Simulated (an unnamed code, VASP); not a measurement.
## Cross-check of MgCr2S4 between VASP and the unnamed code

One calculation is typed for both programs; each brings its own data sets and cutoff. How far apart do they land? The structure shown is the end of the VASP relaxation below.

Main program and level: unnamed code; plane waves, with VASP 6.6.1 beside it; single point at LDA and band structure at LDA.

## Step 1: Set-up

The cell holds 7 atoms: 4 S, 2 Cr and 1 Mg. Cell: a = 3.508 Å, b = 3.508 Å, c = 23.658 Å, α = 90.0°, β = 90.0°, γ = 120.0°. It derives from MgCr2S4. As first built, before any earlier steps moved the atoms: kind sheets cut from a layered crystal; sheets 1. Vacuum lies along c.

## Step 2: VASP: relaxation, LDA

This run makes the geometry at which the two programs are then compared.

Lines of VASP's logs that name or quote its potential files are left out.

File INCAR:

```
SYSTEM = MgCr2S4
PREC = Normal
ENCUT = 300
EDIFF = 1E-05
NELM = 120
ISMEAR = 0
SIGMA = 0.05
LREAL = .FALSE.
ALGO = Fast
GGA = CA
NBANDS = 33
ISPIN = 2
MAGMOM = 0 0 0 0 3 3 0
LMAXMIX = 4
LORBIT = 11
LWAVE = .FALSE.
LCHARG = .FALSE.
KPAR = 4
IBRION = 2
NSW = 40
ISIF = 2
EDIFFG = -0.03
POTIM = 0.4
MAXMIX = 40
IDIPOL = 3
LDIPOL = .TRUE.
DIPOL = 0.5 0.5 0.5
```

File POSCAR:

```
MgCr2S4
1.0
    3.5081081600      0.0000000000      0.0000000000
   -1.7540540800      3.0381107860      0.0000000000
    0.0000000000      0.0000000000     23.6581088513
S Cr Mg
4 2 1
Direct
    0.6666666670      0.3333333330      0.6829839590
    0.3333333330      0.6666666670      0.5669423620
    0.6666666670      0.3333333330      0.4330576380
    0.3333333330      0.6666666670      0.3170160410
    0.0000000000      0.0000000000      0.6325889180
    0.0000000000      0.0000000000      0.3674110820
    0.0000000000      0.0000000000      0.5000000000
```

File KPOINTS:

```
Automatic mesh
0
Gamma
9 9 1
0 0 0
```

Potentials, in the order of the species: S, Cr and Mg (LDA family, release 64).

The run is started by

```console
mpirun -np 4 vasp_std
```

Numbers of over 12 decimals in the logs are rounded to 6 here.

Output:

```text
[banner, memory and clock lines left out]
running    4 mpi-ranks, on    1 nodes
 distrk:  each k-point on    1 cores,    4 groups
 distr:  one band on    1 cores,    1 groups

 POSCAR found type information on POSCAR S CrMg
 POSCAR found :  3 types and       7 ions
 LDA part: xc-table for (Slater(with rela. corr.)+CA(PZ))
 , standard interpolation
 POSCAR, INCAR and KPOINTS ok, starting setup
 FFT: planning ... GRIDC
 FFT: planning ... GRID_SOFT
 FFT: planning ... GRID
 WAVECAR not read
 entering main loop
       N       E                     dE             d eps       ncg     rms          rms(c)
DAV:   1     0.255891964593E+03    0.25589E+03   -0.98388E+03  1592   0.627E+02
DAV:   2    -0.328799601778E+01   -0.25918E+03   -0.23998E+03  1632   0.194E+02
DAV:   3    -0.491307492645E+02   -0.45843E+02   -0.43876E+02  2384   0.876E+01
DAV:   4    -0.513914183981E+02   -0.22607E+01   -0.22426E+01  2280   0.247E+01
DAV:   5    -0.514655369156E+02   -0.74119E-01   -0.74041E-01  2336   0.412E+00    0.204E+01
RMM:   6    -0.516893187463E+02   -0.22378E+00   -0.39614E+01  1584   0.522E+01    0.289E+01
RMM:   7    -0.467527616280E+02    0.49366E+01   -0.71847E+00  1587   0.228E+01    0.955E+00
RMM:   8    -0.468533773600E+02   -0.10062E+00   -0.19645E+00  1813   0.440E+00    0.399E+00
RMM:   9    -0.468589770613E+02   -0.55997E-02   -0.32352E-01  1981   0.229E+00    0.160E+00
RMM:  10    -0.468591294055E+02   -0.15234E-03   -0.22881E-02  1804   0.752E-01    0.705E-01
RMM:  11    -0.468571180718E+02    0.20113E-02   -0.10715E-02  1775   0.502E-01    0.306E-01
RMM:  12    -0.468573996535E+02   -0.28158E-03   -0.17625E-03  1936   0.228E-01    0.214E-01
RMM:  13    -0.468576949694E+02   -0.29532E-03   -0.31965E-04  1629   0.114E-01    0.126E-01
RMM:  14    -0.468580840366E+02   -0.38907E-03   -0.23761E-04  1645   0.661E-02    0.781E-02
RMM:  15    -0.468581884636E+02   -0.10443E-03   -0.51300E-05  1393   0.519E-02    0.547E-02
RMM:  16    -0.468584998444E+02   -0.31138E-03   -0.39661E-05  1359   0.282E-02    0.410E-02
RMM:  17    -0.468588640114E+02   -0.36417E-03   -0.47543E-05  1340   0.251E-02    0.208E-02
RMM:  18    -0.468589726492E+02   -0.10864E-03   -0.33204E-05  1268   0.208E-02    0.119E-02
RMM:  19    -0.468590146239E+02   -0.41975E-04   -0.76993E-06  1142   0.161E-02    0.645E-03
RMM:  20    -0.468590418759E+02   -0.27252E-04   -0.27513E-06  1120   0.111E-02    0.345E-03
RMM:  21    -0.468590622214E+02   -0.20345E-04   -0.13518E-06  1099   0.709E-03    0.215E-03
RMM:  22    -0.468590836396E+02   -0.21418E-04   -0.10701E-06  1011   0.547E-03    0.155E-03
RMM:  23    -0.468591010096E+02   -0.17370E-04   -0.12154E-06   956   0.474E-03    0.114E-03
RMM:  24    -0.468591105389E+02   -0.95292E-05   -0.88056E-07   910   0.460E-03
   1 F= -.46859111E+02 E0= -.46859111E+02  d E =-.468591E+02  mag=     6.0000
[... from here on, the cycles between the ionic steps are left out ...]
   2 F= -.46894174E+02 E0= -.46894174E+02  d E =-.350632E-01  mag=     5.9963
   5 F= -.46946541E+02 E0= -.46946541E+02  d E =-.352432E-01  mag=     5.9987
   6 F= -.46964540E+02 E0= -.46964540E+02  d E =-.179989E-01  mag=     6.0015
   7 F= -.46987402E+02 E0= -.46987402E+02  d E =-.408610E-01  mag=     6.0018
   8 F= -.46972115E+02 E0= -.46972115E+02  d E =-.255734E-01  mag=     6.0000
   9 F= -.46991669E+02 E0= -.46991669E+02  d E =-.451272E-01  mag=     6.0001
  10 F= -.46992065E+02 E0= -.46992065E+02  d E =-.395939E-03  mag=     6.0007
  11 F= -.46993214E+02 E0= -.46993214E+02  d E =-.154514E-02  mag=     6.0007
  12 F= -.46993216E+02 E0= -.46993216E+02  d E =-.154761E-02  mag=     6.0005
 curvature:  -1.89 expect dE=-0.253E-03 dE for cont linesearch -0.424E-05
 ZBRENT: accuracy reached
 trial: gam= 0.07516 g(F)=  0.134E-03 g(S)=  0.000E+00 ort =-0.107E-03 (trialstep = 0.261E+01)
 search vector abs. value=  0.146E-03
 bond charge predicted
       N       E                     dE             d eps       ncg     rms          rms(c)
DAV:   1    -0.469930817351E+02    0.12941E-03   -0.41103E-02  1609   0.777E-01    0.123E-01
RMM:   2    -0.469932175989E+02   -0.13586E-03   -0.28570E-03  1781   0.352E-01    0.254E-01
RMM:   3    -0.469932806660E+02   -0.63067E-04   -0.59472E-04  1835   0.118E-01    0.155E-01
RMM:   4    -0.469933025409E+02   -0.21875E-04   -0.80732E-05  1614   0.555E-02    0.406E-02
RMM:   5    -0.469933440100E+02   -0.41469E-04   -0.21782E-05  1235   0.257E-02    0.289E-02
RMM:   6    -0.469933626841E+02   -0.18674E-04   -0.76555E-06  1096   0.166E-02    0.211E-02
RMM:   7    -0.469933671953E+02   -0.45112E-05   -0.18863E-06  1051   0.116E-02
  13 F= -.46993367E+02 E0= -.46993367E+02  d E =-.150999E-03  mag=     6.0002
 trial-energy change:   -0.000151  1 .order   -0.000152   -0.000328    0.000024
 step:   2.4345(harm=  2.4345)  dis= 0.00286  next Energy=   -46.993369 (dE=-0.153E-03)
 reached required accuracy - stopping structural energy minimisation
```

From OUTCAR (step 2):

```text
ion  position               nearest neighbor table
   1  0.667  0.333  0.683-   5 2.35   5 2.35   5 2.35
   2  0.333  0.667  0.567-   5 2.55   5 2.55   5 2.55   7 2.57   7 2.57   7 2.57
   3  0.667  0.333  0.433-   6 2.55   6 2.55   6 2.55   7 2.57   7 2.57   7 2.57
   4  0.333  0.667  0.317-   6 2.35   6 2.35   6 2.35
   5  0.000  0.000  0.633-   1 2.35   1 2.35   1 2.35   2 2.55   2 2.55   2 2.55   7 3.14
   6  0.000  0.000  0.367-   4 2.35   4 2.35   4 2.35   3 2.55   3 2.55   3 2.55   7 3.14
   7  0.000  0.000  0.500-   2 2.57   3 2.57   3 2.57   2 2.57   3 2.57   2 2.57   5 3.14   6 3.14

  LATTYP: Found a hexagonal cell.
 ALAT       =     3.5081081600
 C/A-ratio  =     6.7438367839

 Subroutine GETGRP returns: Found 12 space group operations
 (whereof 12 operations were pure point group operations)

The static configuration has the point symmetry D_3d.

 Found     12 irreducible k-points:

   k-points           NKPTS =     12   k-points in BZ     NKDIM =     12   number of bands    NBANDS=     33

   dimension x,y,z NGX =    16 NGY =   16 NGZ =  100
   dimension x,y,z NGXF=    32 NGYF=   32 NGZF=  200

   ENCUT  =  300.0 eV  22.05 Ry    4.70 a.u.   4.95  4.95 33.41*2*pi/ulx,y,z

   NELECT =      38.0000    total number of electrons

 k-points in reciprocal lattice and weights: Automatic mesh
   0.00000000  0.00000000  0.00000000       0.012
   0.11111111 -0.00000000  0.00000000       0.074
   0.22222222  0.00000000  0.00000000       0.074
   0.33333333  0.00000000  0.00000000       0.074
   0.44444444  0.00000000  0.00000000       0.074
   0.11111111  0.11111111  0.00000000       0.074
   0.22222222  0.11111111  0.00000000       0.148
   0.33333333  0.11111111  0.00000000       0.148
   0.44444444  0.11111111  0.00000000       0.074
   0.22222222  0.22222222  0.00000000       0.074
   0.33333333  0.22222222  0.00000000       0.148
   0.33333333  0.33333333  0.00000000       0.025

 dipolmoment           0.000000      0.000000      0.000000 electrons x Angstroem

 average (electrostatic) potential at core
       1 -92.3810       2 -92.9293       3 -92.9293       4 -92.3810       5 -49.7281
       6 -49.7281       7 -42.5966

 E-fermi :  -0.4745

 spin component 1
 k-point     1 :       0.0000    0.0000    0.0000
  band No.  band energies     occupation
    ...
     18      -1.8647      1.00000
     19      -1.6883      1.00000
     20      -1.6883      1.00000
     21      -0.9746      1.00000
     22      -0.9628      1.00000
     23       1.4947      0.00000
     24       1.4947      0.00000
     25       1.6191      0.00000
     26       1.6192      0.00000
     27       3.3877      0.00000
    ...

 k-point     2 :       0.1111   -0.0000    0.0000
  band No.  band energies     occupation
    ...
     18      -1.6165      1.00000
     19      -1.5587      1.00000
     20      -1.4263      1.00000
     21      -0.7743      1.00000
     22      -0.7284      1.00000
     23       0.9678      0.00000
     24       1.0539      0.00000
     25       1.3479      0.00000
     26       1.4914      0.00000
     27       3.9762      0.00000
    ...

 k-point     3 :       0.2222    0.0000    0.0000
  band No.  band energies     occupation
    ...
     18      -1.4807      1.00000
     19      -1.3845      1.00000
     20      -1.2527      1.00000
     21      -0.8305      1.00000
     22      -0.8012      1.00000
     23       0.3993      0.00000
     24       0.6467      0.00000
     25       1.1023      0.00000
     26       1.2820      0.00000
     27       3.9498      0.00000
    ...

 k-point     4 :       0.3333    0.0000    0.0000
  band No.  band energies     occupation
    ...
     18      -1.6382      1.00000
     19      -1.4302      1.00000
     20      -1.3465      1.00000
     21      -1.1776      1.00000
     22      -0.9549      1.00000
     23       0.2823      0.00000
     24       0.8821      0.00000
     25       0.9250      0.00000
     26       1.1827      0.00000
     27       3.3206      0.00000
    ...

 k-point     5 :       0.4444    0.0000    0.0000
  band No.  band energies     occupation
    ...
     18      -1.6446      1.00000
     19      -1.5185      1.00000
     20      -1.5047      1.00000
     21      -1.2705      1.00000
     22      -1.2231      1.00000
     23       0.2879      0.00000
     24       0.8269      0.00000
     25       0.9894      0.00000
     26       1.1613      0.00000
     27       3.0377      0.00000
    ...

 k-point     6 :       0.1111    0.1111    0.0000
  band No.  band energies     occupation
    ...
     18      -1.5369      1.00000
     19      -1.3861      1.00000
     20      -1.2857      1.00000
     21      -0.7418      1.00000
     22      -0.6934      1.00000
     23       0.5764      0.00000
     24       0.7743      0.00000
     25       1.0459      0.00000
     26       1.0613      0.00000
     27       4.5256      0.00000
    ...

  Total       -3.7186452     -3.7186452     -0.2302750     -0.0000000     -0.0000000      0.0000000
  in kB      -23.6286394    -23.6286394     -1.4631904     -0.0000000     -0.0000000      0.0000000
  external PRESSURE =     -16.2401564 kB  Pullay stress =       0.0000000 kB

  energy-cutoff  :      300.00
  volume of cell :      252.15
      direct lattice vectors                 reciprocal lattice vectors
     3.508108160  0.000000000  0.000000000     0.285053925  0.164575960  0.000000000
    -1.754054080  3.038110786  0.000000000     0.000000000  0.329151921  0.000000000
     0.000000000  0.000000000 23.658108851     0.000000000  0.000000000  0.042268805

 POSITION                                       TOTAL-FORCE (eV/Angst)
 -----------------------------------------------------------------------------------
      1.75405      1.01270     15.94837        -0.000000      0.000000     -0.005400
     -0.00000      2.02541     13.36404         0.000000      0.000000     -0.006049
      1.75405      1.01270     10.29406        -0.000000     -0.000000      0.006049
     -0.00000      2.02541      7.70974         0.000000      0.000000      0.005400
      0.00000      0.00000     14.81985        -0.000000     -0.000000      0.006178
      0.00000      0.00000      8.83826        -0.000000     -0.000000     -0.006178
      0.00000      0.00000     11.82905        -0.000000     -0.000000      0.000000
 -----------------------------------------------------------------------------------
    total drift:                                0.000000     -0.000000      0.000000

  FREE ENERGIE OF THE ION-ELECTRON SYSTEM (eV)
  ---------------------------------------------------
  free  energy   TOTEN  =       -46.9933671953 eV

  energy  without entropy=      -46.9933671953  energy(sigma->0) =      -46.99336720

 reached required accuracy - stopping structural energy minimisation

 vacuum level on the upper side and lower side of the slab         5.292         5.292

 total charge
# of ion       s       p       d       tot
------------------------------------------
    1        1.347   2.358   0.000   3.705
    2        1.318   2.465   0.000   3.784
    3        1.318   2.465   0.000   3.784
    4        1.347   2.358   0.000   3.705
    5        0.397   0.539   4.328   5.263
    6        0.397   0.539   4.328   5.263
    7        0.155   0.160   0.051   0.367
--------------------------------------------------
tot          6.281  10.884   8.707  25.872

 magnetization (x)
# of ion       s       p       d       tot
------------------------------------------
    1       -0.001  -0.064   0.000  -0.065
    2        0.003   0.013   0.000   0.017
    3        0.003   0.013   0.000   0.017
    4       -0.001  -0.064   0.000  -0.065
    5        0.039   0.031   2.771   2.841
    6        0.039   0.031   2.771   2.841
    7        0.001   0.002   0.002   0.004
--------------------------------------------------
tot          0.083  -0.038   5.545   5.590

[... 6 further parts left out ...]
```

CONTCAR:

```
MgCr2S4
   1.00000000000000
     3.5081081599999999    0.0000000000000000    0.0000000000000000
    -1.7540540800000000    3.0381107859999998    0.0000000000000000
     0.0000000000000000    0.0000000000000000   23.6581088512999997
  S               Cr              Mg
     4     2     1
Direct
     0.6666666670000012    0.3333333329999988    0.6741184454282055
     0.3333333329999988    0.6666666670000012    0.5648821918830916
     0.6666666670000012    0.3333333329999988    0.4351178081169084
     0.3333333329999988    0.6666666670000012    0.3258815545717945
     0.0000000000000000    0.0000000000000000    0.6264173434014797
     0.0000000000000000    0.0000000000000000    0.3735826565985204
     0.0000000000000000    0.0000000000000000    0.5000000000000000
```

The magnetic state follows from one typed start and may not be the lowest. The gap is read on the k-mesh alone, so it is an upper bound where the band edges lie off the mesh. The data set Cr keeps the semicore shell frozen, which is cheaper and a little less accurate.

(Continued in part 2 of 3.)

[Lines on the potential files, build, host, timing and source positions are cut from VASP's logs without a mark.]

[Logs are printed without paths, hosts, clocks, repeated set-up lines and the standing remarks that a program may print on its own settings, such as how far it seeks lower states.]

[Hosts, paths, dates, database ids (printed as entryN), source tags and the programs' standing remarks are cut or masked in the printed files.]
